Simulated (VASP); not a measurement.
# CaC2: accuracy against cost in the SCF threshold and smearing, part 3 of 3

Aim: find what the SCF threshold and smearing change for CaC2, and what they cost. The atoms are off their equilibrium sites, so that forces can be compared too. The series runs use LDA. The atoms of the start are displaced at random from the sites of a I4/mmm cell.

VASP 6.6.1; LDA; plane waves and PAW (Ca_sv, C).

So far. Step 14 (Smearing: ISMEAR = 1, SIGMA = 0.01): Against the first of the series the energy at zero width stays within 0.01 meV an atom and the pressure within 0.01 GPa, after 14 cycles in 20 s. The entropy term T·S comes to 0.00 meV an atom in size.

### 15. Smearing: ISMEAR = 1, SIGMA = 0.05

The input, INCAR:

```
SYSTEM = CaC2
PREC = Accurate
ENCUT = 520
EDIFF = 1E-06
NELM = 100
ISMEAR = 1
SIGMA = 0.05
LREAL = .FALSE.
ALGO = Normal
GGA = CA
NBANDS = 15
LORBIT = 11
LWAVE = .FALSE.
LCHARG = .FALSE.
KPAR = 4
ISIF = 2
```

The input, POSCAR:

```
CaC2
1.0
   -1.9342985994      1.9342985994      3.2021112425
    1.9342985994     -1.9342985994      3.2021112425
    1.9342985994      1.9342985994     -3.2021112425
Ca C
1 2
Direct
    0.0083370000      0.0167710000      0.0104380000
    0.6028760000      0.6029720000     -0.0024080000
    0.4087620000      0.4100270000      0.0013410000
```

The input, KPOINTS:

```
Automatic mesh
0
Gamma
8 8 10
0 0 0
```

Potentials, in the order of the species: Ca_sv and C (PBE family, release 64).

On the command line:

```
$ mpirun -np 4 vasp_std
```

What it wrote:

```text
[... set-up lines as in an earlier step ...]
 entering main loop
       N       E                     dE             d eps       ncg     rms          rms(c)
DAV:   1     0.115381456850E+03    0.11538E+03   -0.88739E+03  9720   0.113E+03
DAV:   2    -0.184044342283E+02   -0.13379E+03   -0.12840E+03 11947   0.283E+02
DAV:   3    -0.246079547978E+02   -0.62035E+01   -0.61766E+01 13135   0.596E+01
DAV:   4    -0.248877463465E+02   -0.27979E+00   -0.27968E+00 16151   0.108E+01
[...]
DAV:  12    -0.222194789455E+02    0.22931E-04   -0.62604E-05 12305   0.679E-02    0.131E-02
DAV:  13    -0.222194756063E+02    0.33391E-05   -0.28987E-05 13567   0.320E-02    0.341E-03
DAV:  14    -0.222194756121E+02   -0.57696E-08   -0.15859E-06  9770   0.975E-03
   1 F= -.22219476E+02 E0= -.22219498E+02  d E =0.684291E-04
```

Run time: 29 s. Hardware: 4 MPI ranks of Intel Xeon 6975P-C (Granite Rapids), shared host; peak memory 1.3 GiB.

From OUTCAR (step 15):

```text
  Total       -1.1422132     -1.1384866     -1.0322521      0.0044173     -0.0158035     -0.0310123
  in kB      -38.1868908    -38.0623017    -34.5106327      0.1476818     -0.5283485     -1.0368145
  external PRESSURE =     -36.9199417 kB  Pullay stress =       0.0000000 kB

 POSITION                                       TOTAL-FORCE (eV/Angst)
 -----------------------------------------------------------------------------------
      0.03650      0.00388      0.04697        -0.089061     -0.015431     -0.026044
      1.92983      1.92946      0.66686         0.059230      0.015380      0.462803
      0.00504      0.00015      2.61756         0.029832      0.000051     -0.436759
 -----------------------------------------------------------------------------------
    total drift:                                0.000002      0.000028      0.000049

  FREE ENERGIE OF THE ION-ELECTRON SYSTEM (eV)
  ---------------------------------------------------
  free  energy   TOTEN  =       -22.2194756121 eV

  energy  without entropy=      -22.2195440412  energy(sigma->0) =      -22.21949842

[... 2 parts as in an earlier step ...]

[... 1 further part left out ...]
[key lines of the parts left out:]
E-fermi :   1.2011
```

Against the run before the energy at zero width stays within 0.01 meV an atom and the pressure within 0.01 GPa, after 14 cycles in 29 s. The entropy term T·S comes to 0.02 meV an atom in size.

### 16. Smearing: ISMEAR = 1, SIGMA = 0.1

INCAR: that of step 15 with these lines changed.

```diff
@@ -6,3 +6,3 @@
 ISMEAR = 1
-SIGMA = 0.05
+SIGMA = 0.1
 LREAL = .FALSE.
```

POSCAR is that of step 15.

KPOINTS is that of step 15.

On the command line:

```
$ mpirun -np 4 vasp_std
```

What it wrote:

```text
[... set-up lines as in an earlier step ...]
 entering main loop
       N       E                     dE             d eps       ncg     rms          rms(c)
DAV:   1     0.115381437614E+03    0.11538E+03   -0.88739E+03  9720   0.113E+03
DAV:   2    -0.184044251690E+02   -0.13379E+03   -0.12841E+03 11947   0.283E+02
DAV:   3    -0.246078127539E+02   -0.62034E+01   -0.61766E+01 13135   0.596E+01
DAV:   4    -0.248876072216E+02   -0.27979E+00   -0.27968E+00 16151   0.108E+01
[...]
DAV:  12    -0.222193767585E+02    0.22940E-04   -0.62627E-05 12305   0.679E-02    0.131E-02
DAV:  13    -0.222193734206E+02    0.33380E-05   -0.28986E-05 13567   0.320E-02    0.341E-03
DAV:  14    -0.222193734266E+02   -0.59770E-08   -0.15860E-06  9770   0.975E-03
   1 F= -.22219373E+02 E0= -.22219466E+02  d E =0.278972E-03
```

Wall time 32 s (4 MPI ranks); peak memory 1.3 GiB; 86 s of CPU time.

OUTCAR, selected parts (step 16):

```text
  Total       -1.1425116     -1.1387862     -1.0316523      0.0044366     -0.0157795     -0.0309852
  in kB      -38.1968680    -38.0723195    -34.4905791      0.1483274     -0.5275449     -1.0359097
  external PRESSURE =     -36.9199222 kB  Pullay stress =       0.0000000 kB

 POSITION                                       TOTAL-FORCE (eV/Angst)
 -----------------------------------------------------------------------------------
      0.03650      0.00388      0.04697        -0.089048     -0.015429     -0.026046
      1.92983      1.92946      0.66686         0.059277      0.015423      0.462851
      0.00504      0.00015      2.61756         0.029771      0.000005     -0.436805
 -----------------------------------------------------------------------------------
    total drift:                                0.000002      0.000028      0.000049

  FREE ENERGIE OF THE ION-ELECTRON SYSTEM (eV)
  ---------------------------------------------------
  free  energy   TOTEN  =       -22.2193734266 eV

  energy  without entropy=      -22.2196523989  energy(sigma->0) =      -22.21946642

[... 2 parts as in an earlier step ...]

[... 1 further part left out ...]
[key lines of the parts left out:]
E-fermi :   1.2186
```

Against the run before the energy at zero width moves by +0.01 meV an atom while the pressure stays within 0.01 GPa, after 14 cycles in 32 s. The entropy term T·S comes to 0.09 meV an atom in size.

### 17. Smearing: ISMEAR = 1, SIGMA = 0.2

INCAR: that of step 16 with these lines changed.

```diff
@@ -6,3 +6,3 @@
 ISMEAR = 1
-SIGMA = 0.1
+SIGMA = 0.2
 LREAL = .FALSE.
```

POSCAR is that of step 16.

KPOINTS is that of step 16.

On the command line:

```
$ mpirun -np 4 vasp_std
```

What it wrote:

```text
[... set-up lines as in an earlier step ...]
 entering main loop
       N       E                     dE             d eps       ncg     rms          rms(c)
DAV:   1     0.115381189235E+03    0.11538E+03   -0.88739E+03  9720   0.113E+03
DAV:   2    -0.184044070506E+02   -0.13379E+03   -0.12844E+03 11947   0.283E+02
DAV:   3    -0.246069580460E+02   -0.62026E+01   -0.61766E+01 13135   0.596E+01
DAV:   4    -0.248867563954E+02   -0.27980E+00   -0.27968E+00 16151   0.108E+01
[...]
DAV:  12    -0.222188588123E+02    0.22963E-04   -0.62576E-05 12305   0.679E-02    0.132E-02
DAV:  13    -0.222188554465E+02    0.33658E-05   -0.29156E-05 13575   0.320E-02    0.341E-03
DAV:  14    -0.222188554529E+02   -0.64256E-08   -0.15924E-06  9791   0.977E-03
   1 F= -.22218855E+02 E0= -.22219385E+02  d E =0.158984E-02
```

Run time: 33 s. Hardware: 4 MPI ranks; peak memory 1.3 GiB.

OUTCAR, selected parts (step 17):

```text
  Total       -1.1448252     -1.1411070     -1.0274641      0.0044185     -0.0157673     -0.0309690
  in kB      -38.2742162    -38.1499104    -34.3505585      0.1477194     -0.5271371     -1.0353686
  external PRESSURE =     -36.9248950 kB  Pullay stress =       0.0000000 kB

 POSITION                                       TOTAL-FORCE (eV/Angst)
 -----------------------------------------------------------------------------------
      0.03650      0.00388      0.04697        -0.088956     -0.015413     -0.026063
      1.92983      1.92946      0.66686         0.059266      0.015453      0.463032
      0.00504      0.00015      2.61756         0.029691     -0.000040     -0.436969
 -----------------------------------------------------------------------------------
    total drift:                                0.000002      0.000028      0.000049

  FREE ENERGIE OF THE ION-ELECTRON SYSTEM (eV)
  ---------------------------------------------------
  free  energy   TOTEN  =       -22.2188554529 eV

  energy  without entropy=      -22.2204452918  energy(sigma->0) =      -22.21938540

[... 2 parts as in an earlier step ...]

[... 1 further part left out ...]
[key lines of the parts left out:]
E-fermi :   1.2446
```

Against the run before the energy at zero width moves by +0.03 meV an atom while the pressure stays within 0.01 GPa, after 14 cycles in 33 s. The entropy term T·S comes to 0.53 meV an atom in size.

### 18. Smearing: ISMEAR = 1, SIGMA = 0.5

INCAR: that of step 17 with these lines changed.

```diff
@@ -6,3 +6,3 @@
 ISMEAR = 1
-SIGMA = 0.2
+SIGMA = 0.5
 LREAL = .FALSE.
```

POSCAR is that of step 17.

KPOINTS is that of step 17.

On the command line:

```
$ mpirun -np 4 vasp_std
```

What it wrote:

```text
[... set-up lines as in an earlier step ...]
 entering main loop
       N       E                     dE             d eps       ncg     rms          rms(c)
DAV:   1     0.115382935276E+03    0.11538E+03   -0.88739E+03  9720   0.113E+03
DAV:   2    -0.184069251784E+02   -0.13379E+03   -0.12846E+03 11947   0.283E+02
DAV:   3    -0.245936409677E+02   -0.61867E+01   -0.61617E+01 13135   0.596E+01
DAV:   4    -0.248734440803E+02   -0.27980E+00   -0.27969E+00 16151   0.108E+01
[...]
DAV:  12    -0.222102176199E+02    0.21727E-04   -0.59892E-05 12312   0.665E-02    0.128E-02
DAV:  13    -0.222102144358E+02    0.31841E-05   -0.27565E-05 13542   0.312E-02    0.333E-03
DAV:  14    -0.222102144397E+02   -0.39488E-08   -0.15268E-06  9742   0.960E-03
   1 F= -.22210214E+02 E0= -.22219074E+02  d E =0.265791E-01
```

Run time: 35 s. Hardware: 4 MPI ranks; peak memory 1.3 GiB.

From OUTCAR (step 18):

```text
  Total       -1.1869594     -1.1833127     -0.9781803      0.0044666     -0.0155657     -0.0305800
  in kB      -39.6828652    -39.5609442    -32.7028839      0.1493288     -0.5203982     -1.0223610
  external PRESSURE =     -37.3155645 kB  Pullay stress =       0.0000000 kB

 POSITION                                       TOTAL-FORCE (eV/Angst)
 -----------------------------------------------------------------------------------
      0.03650      0.00388      0.04697        -0.087668     -0.015193     -0.026423
      1.92983      1.92946      0.66686         0.058195      0.015109      0.466377
      0.00504      0.00015      2.61756         0.029474      0.000084     -0.439954
 -----------------------------------------------------------------------------------
    total drift:                                0.000003      0.000028      0.000048

  FREE ENERGIE OF THE ION-ELECTRON SYSTEM (eV)
  ---------------------------------------------------
  free  energy   TOTEN  =       -22.2102144397 eV

  energy  without entropy=      -22.2367935353  energy(sigma->0) =      -22.21907414

[... 2 parts as in an earlier step ...]

[... 1 further part left out ...]
[key lines of the parts left out:]
E-fermi :   1.2403
```

Against the run before the energy at zero width moves by +0.10 meV an atom and the pressure by -0.04 GPa, after 14 cycles in 35 s. The entropy term T·S comes to 8.86 meV an atom in size.

### 19. Smearing: ISMEAR = -5

INCAR: that of step 18 with these lines changed.

```diff
@@ -5,4 +5,4 @@
 NELM = 100
-ISMEAR = 1
-SIGMA = 0.5
+ISMEAR = -5
+SIGMA = 0.05
 LREAL = .FALSE.
```

POSCAR is that of step 18.

KPOINTS is that of step 18.

On the command line:

```
$ mpirun -np 4 vasp_std
```

What it wrote:

```text
[... set-up lines as in an earlier step ...]
 entering main loop
       N       E                     dE             d eps       ncg     rms          rms(c)
DAV:   1     0.115416587460E+03    0.11542E+03   -0.88739E+03  9720   0.113E+03
DAV:   2    -0.184044432875E+02   -0.13382E+03   -0.12932E+03 11947   0.283E+02
[... 4 cycles as in an earlier step ...]
DAV:   7    -0.222362921195E+02    0.19034E+00   -0.14461E+00 15215   0.636E+00    0.169E+00
[... 6 cycles as in an earlier step ...]
DAV:  14    -0.222195016401E+02   -0.59724E-08   -0.15853E-06  9770   0.974E-03
   1 F= -.22219502E+02 E0= -.22219502E+02  d E =0.000000E+00
```

Elapsed: 35 s, on 4 MPI ranks; peak memory 1.3 GiB.

Parts of OUTCAR (step 19):

```text
  Total       -1.1421033     -1.1383755     -1.0323154      0.0044155     -0.0157731     -0.0309834
  in kB      -38.1832186    -38.0585874    -34.5127481      0.1476193     -0.5273318     -1.0358468
  external PRESSURE =     -36.9181847 kB  Pullay stress =       0.0000000 kB

[... 5 parts as in an earlier step ...]

[... 1 further part left out ...]
[key lines of the parts left out:]
E-fermi :   1.2621
```

Against the first of the series the energy at zero width stays within 0.01 meV an atom and the pressure within 0.01 GPa, after 14 cycles in 35 s.

### 20. The smearing series as a table

This step: convergence of LDA results with the smearing; plane waves and PAW (VASP 6.6.1).

Derived from the runs above.

Differences are taken from the run with ISMEAR = -1, SIGMA = 0.01. Results of the series, by row:

```
                  setting     status  energy less the reference (meV/atom)  pressure (GPa)  largest force difference (meV/Å)  gap (eV)  SCF cycles  wall time (s)
ISMEAR = -1, SIGMA = 0.01  converged                                     0          -3.692                                 0     1.178          14             21
ISMEAR = -1, SIGMA = 0.05  converged                               2.00e-5          -3.692                             0.001     1.178          14             21
 ISMEAR = -1, SIGMA = 0.1  converged                               0.01329          -3.692                             0.247     1.178          14             21
 ISMEAR = -1, SIGMA = 0.2  converged                                0.7389          -3.707                             11.51     1.181          14             21
 ISMEAR = -1, SIGMA = 0.5  converged                                 21.64          -3.742                             275.6     1.228          14             21
 ISMEAR = 1, SIGMA = 0.01  converged                                     0          -3.692                                 0     1.178          14             20
 ISMEAR = 1, SIGMA = 0.05  converged                              0.001073          -3.692                             0.064     1.178          14             29
  ISMEAR = 1, SIGMA = 0.1  converged                               0.01174          -3.692                             0.072     1.178          14           32.1
  ISMEAR = 1, SIGMA = 0.2  converged                               0.03875          -3.692                             0.253     1.178          14             33
  ISMEAR = 1, SIGMA = 0.5  converged                                0.1425          -3.732                             3.598     1.181          14             35
              ISMEAR = -5  converged                                     0          -3.692                                 0     1.178          14             35
```

### 21. Results

```json
{
  "SCF threshold from which the energy stays within 10 meV/atom of the reference": "EDIFF = 0.01",
  "SCF threshold from which the energy stays within 1 meV/atom of the reference": "EDIFF = 0.01",
  "SCF threshold from which the pressure stays within 0.2 GPa of the reference": "EDIFF = 0.01",
  "spread of the pressure over the SCF threshold": "0.117 GPa",
  "spread of the energy over the SCF threshold": "0.0685 meV/atom",
  "spread of the pressure over the smearing": "0.0502 GPa",
  "spread of the energy over the smearing": "21.6 meV/atom"
}
```

In words: From EDIFF = 0.01 on, the energy stays within 1 meV an atom of the reference, at 60 % of its time. The pressure holds within 0.2 GPa from EDIFF = 0.01 on. The loosest stop saves 6 of 15 cycles and costs +0.1 meV an atom, -0.11 GPa, 42.8 meV/Å in forces. The usual rule keeps the entropy term T·S under 1 meV an atom, which holds up to a width of 0.1 eV for Fermi-Dirac and 0.2 eV for first-order Methfessel-Paxton. Farthest in energy from the narrowest smearing lies ISMEAR = -1, SIGMA = 0.5 (+21.6 meV an atom, -0.05 GPa, 275.6 meV/Å in forces). Methfessel-Paxton smearing is made for metals and can give negative occupations at band edges.

[Lines on the potential files, build, host, timing and source positions are cut from VASP's logs without a mark.]

[Logs are printed without paths, hosts, clocks, repeated set-up lines and the standing remarks that a program may print on its own settings, such as how far it seeks lower states.]

[Hosts, paths, dates, database ids (printed as entryN), source tags and the programs' standing remarks are cut or masked in the printed files.]

[A measured line is paired with the nearest computed mode of its activity, which favours agreement.]

[In band tables of VASP the shares of atoms and orbitals are scaled to a sum of 1 inside the atoms' spheres.]
